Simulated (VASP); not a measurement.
# ScCu (Pm-3m) in VASP: single point with PBEsol

Aim: the single point of ScCu with PBEsol.

All numbers are computed with VASP 6.6.1; they aren't measurements. Logs are shortened: lines on timing, memory, paths and dates and some standing lists are left out, and cuts for length are marked.

### 1 The cell of the first run

It takes space group Pm-3m (No. 221, cubic). Conventional cell: a = 3.256 Å, b = 3.256 Å, c = 3.256 Å, α = 90.00°, β = 90.00°, γ = 90.00°. Sc (site symmetry m-3m) has 8 Cu at 2.82 Å and 6 Sc at 3.26 Å within 3.7 Å. Cu (site symmetry m-3m) has 8 Sc at 2.82 Å and 6 Cu at 3.26 Å within 3.7 Å.

### 2 Single point, PBEsol

INCAR

```
ALGO = Normal
EDIFF = 1E-6
ENCUT = 600
GGA = PS
GGA_COMPAT = F
ISIF = 2
ISMEAR = 1
LASPH = T
LCHARG = F
LREAL = F
LWAVE = F
NBANDS = 18
NELM = 120
PREC = Accurate
SIGMA = 0.1
```

KPOINTS

```
k-points
0
Gamma
  7 7 7
```

POSCAR

```
ScCu
1.0
    3.2560000000      0.0000000000      0.0000000000
    0.0000000000      3.2560000000      0.0000000000
    0.0000000000      0.0000000000      3.2560000000
Sc Cu
1 1
Direct
    0.5000000000      0.5000000000      0.5000000000
    0.0000000000      0.0000000000      0.0000000000
```

Potentials or basis: VASP PAW PBE potentials, release 64 (Sc_sv, Cu).

Run with:

```console
$ cat potpaw_PBE.64/Sc_sv/POTCAR potpaw_PBE.64/Cu/POTCAR > POTCAR
$ mpirun -np 1 vasp_std > vasp.out
```

OUTCAR:

```text
EDIFF = 1E-6
   ENCUT = 600
   GGA = PS
   ISIF = 2
   ISMEAR = 1
   LASPH = T
   LREAL = F
   NELM = 120
   PREC = Accurate

 ion  position               nearest neighbor table
   1  0.500  0.500  0.500-   2 2.82   2 2.82   2 2.82   2 2.82   2 2.82   2 2.82   2 2.82   2 2.82

   2  0.000  0.000  0.000-   1 2.82   1 2.82   1 2.82   1 2.82   1 2.82   1 2.82   1 2.82   1 2.82

  LATTYP: Found a simple cubic cell.
 ALAT       =     3.2560000000

  Lattice vectors:

 A1 = (   3.2560000000,   0.0000000000,   0.0000000000)
 A2 = (   0.0000000000,   3.2560000000,   0.0000000000)
 A3 = (   0.0000000000,   0.0000000000,   3.2560000000)

Analysis of symmetry for initial positions (statically):
=====================================================================
 Subroutine PRICEL returns:
 Original cell was already a primitive cell.

 Routine SETGRP: Setting up the symmetry group for a
 simple cubic supercell.

 Subroutine GETGRP returns: Found 48 space group operations
 (whereof 48 operations were pure point group operations)
 out of a pool of 48 trial point group operations.

The static configuration has the point symmetry O_h .

Analysis of symmetry for dynamics (positions and initial velocities):
=====================================================================
 Subroutine PRICEL returns:
 Original cell was already a primitive cell.

 Routine SETGRP: Setting up the symmetry group for a
 simple cubic supercell.

 Subroutine GETGRP returns: Found 48 space group operations
 (whereof 48 operations were pure point group operations)
 out of a pool of 48 trial point group operations.

The dynamic configuration has the point symmetry O_h .

 Subroutine INISYM returns: Found 48 space group operations
 (whereof 48 operations are pure point group operations),
 and found     1 'primitive' translations

----------------------------------------------------------------------------------------

                                     Primitive cell

  volume of cell :      34.5186

  direct lattice vectors                    reciprocal lattice vectors
     3.256000000  0.000000000  0.000000000     0.307125307  0.000000000  0.000000000
     0.000000000  3.256000000  0.000000000     0.000000000  0.307125307  0.000000000
     0.000000000  0.000000000  3.256000000     0.000000000  0.000000000  0.307125307
[... 68 lines left out ...]
   NGXF,Y,Z  is equivalent  to a cutoff of  28.59, 28.59, 28.59 a.u.
 SYSTEM =  unknown system
   PREC   = accura    normal or accurate (medium, high low for compatibility)
   ISTART =      0    job   : 0-new  1-cont  2-samecut
   ICHARG =      2    charge: 1-file 2-atom 10-const
   ISPIN  =      1    spin polarized calculation?
   LNONCOLLINEAR =      F non collinear calculations
   LSORBIT =      F    spin-orbit coupling
   LASPH  =      T    aspherical Exc in radial PAW
   ENCUT  =  600.0 eV  44.10 Ry    6.64 a.u.   6.50  6.50  6.50*2*pi/ulx,y,z
   NELM   =    120;   NELMIN=  2; NELMDL= -5     # of ELM steps
   EDIFF  = 0.1E-05   stopping-criterion for ELM
   LREAL  =      F    real-space projection
[... 7 lines left out ...]
   TEBEG  =    0.0;   TEEND  =   0.0 temperature during run
   PSTRESS=    0.0 pullay stress
   NELECT =      22.0000    total number of electrons
   NUPDOWN=      -1.0000    fix difference up-down
   EMIN   =  10.00;   EMAX   =-10.00  energy-range for DOS
   EFERMI =   0.00;   METHOD = LEGACY
   ISMEAR =     1;   SIGMA  =   0.10  broadening in eV -4-tet -1-fermi 0-gaus
   EFERMI_NEDOS =   21; number of points for ismear=-14 and -15
   IALGO  =     38    algorithm
   IMIX   =      4    mixing-type and parameters
     AMIX     =   0.40;   BMIX     =  1.00
     AMIX_MAG =   1.60;   BMIX_MAG =  1.00
  volume/ion in A,a.u.               =      17.26       116.47
  Fermi-wavevector in a.u.,A,eV,Ry     =   1.408850  2.662340 27.005625  1.984857
  Thomas-Fermi vector in A             =   2.530966
   LORBIT       =      0    0 simple, 1 ext, 2 COOP (PROOUT), +10 PAW based schemes
   GGA     = PS    functional components
   LHFCALC =     F    Hartree Fock is set to
   AEXX    =    0.0000 exact exchange contribution
   IVDW    =     0    specifies the selected vdW correction
   LEPSILON=     F    determine dielectric tensor
   LRPA    =     F    only Hartree local field effects (RPA)
 non-spin polarized calculation
 Methfessel and Paxton  Order N= 1 SIGMA  =   0.10
  energy-cutoff  :      600.00
  volume of cell :       34.52
 maximum number of plane-waves:      1189
 NGX is ok and might be reduce to    28
   NGX = 13   NGY = 13   NGZ = 13

 number of electron      22.0000012 magnetization

 Free energy of the ion-electron system (eV)
  ---------------------------------------------------
  ext. energy  EPLUGINS =         0.00000000
  ---------------------------------------------------
  free energy    TOTEN  =       -11.39970148 eV

  energy without entropy =      -11.40052182  energy(sigma->0) =      -11.39997492

 E-fermi :   5.3202     XC(G=0): -11.2596

 val. band max:        5.2948776519   @ k =   0.2857   0.2857   0.0000
 cond. band min:       5.3476816990   @ k =   0.2857   0.1429   0.1429
 fundamental gap:      0.0528040471
 Fermi energy:         5.3201902015

 k-point     1 :       0.0000    0.0000    0.0000
  band No.  band energies     occupation
      1     -44.1136      2.00000
      2     -22.7203      2.00000
      3     -22.7203      2.00000
      4     -22.7203      2.00000
      5      -1.7194      2.00000
      6       1.5345      2.00000
[... 397 lines left out ...]
      5       1.8725      2.00000
      6       1.9257      2.00000
[... 10 lines left out ...]
     17      11.7544      0.00000
     18      11.7544      0.00000

------------------------ aborting loop because EDIFF is reached ----------------------------------------

  FORCE on cell =-STRESS in cart. coord.  units (eV):
  Direction    XX          YY          ZZ          XY          YZ          ZX
  --------------------------------------------------------------------------------------
  -------------------------------------------------------------------------------------
  Total       -0.7353175     -0.7353175     -0.7353175      0.0000000      0.0000000      0.0000000
  in kB      -34.1296848    -34.1296848    -34.1296848      0.0000000      0.0000000      0.0000000
  external PRESSURE =     -34.1296848 kB  Pullay stress =       0.0000000 kB

 VOLUME and BASIS-vectors are now :
 -----------------------------------------------------------------------------
  energy-cutoff  :      600.00
  volume of cell :       34.52
      direct lattice vectors                 reciprocal lattice vectors
     3.256000000  0.000000000  0.000000000     0.307125307  0.000000000  0.000000000
     0.000000000  3.256000000  0.000000000     0.000000000  0.307125307  0.000000000
     0.000000000  0.000000000  3.256000000     0.000000000  0.000000000  0.307125307

 POSITION                                       TOTAL-FORCE (eV/Angst)
 -----------------------------------------------------------------------------------
      1.62800      1.62800      1.62800         0.000000      0.000000      0.000000
      0.00000      0.00000      0.00000         0.000000      0.000000      0.000000
 -----------------------------------------------------------------------------------
    total drift:                               -0.000000      0.000000      0.000000

  FREE ENERGIE OF THE ION-ELECTRON SYSTEM (eV)
  ---------------------------------------------------
  free  energy   TOTEN  =       -11.3997014790 eV

  energy  without entropy=      -11.4005218166  energy(sigma->0) =      -11.39997492
```

Wall time 27 s (1 thread of Intel Xeon 8481C, shared host); peak memory 0.16 GiB.

Results:

* Free energy: -11.3997 eV
* Pressure: -3.4 GPa
* Band gap on the k mesh: zero (bands 11 and 12 overlap by 1.69 eV)

Caveat: the cell stands under tension; the PAW data sets were made with another functional, which shifts forces and pressure a little.

The gap in the log of VASP goes by the Fermi energy; the results here count the filled bands.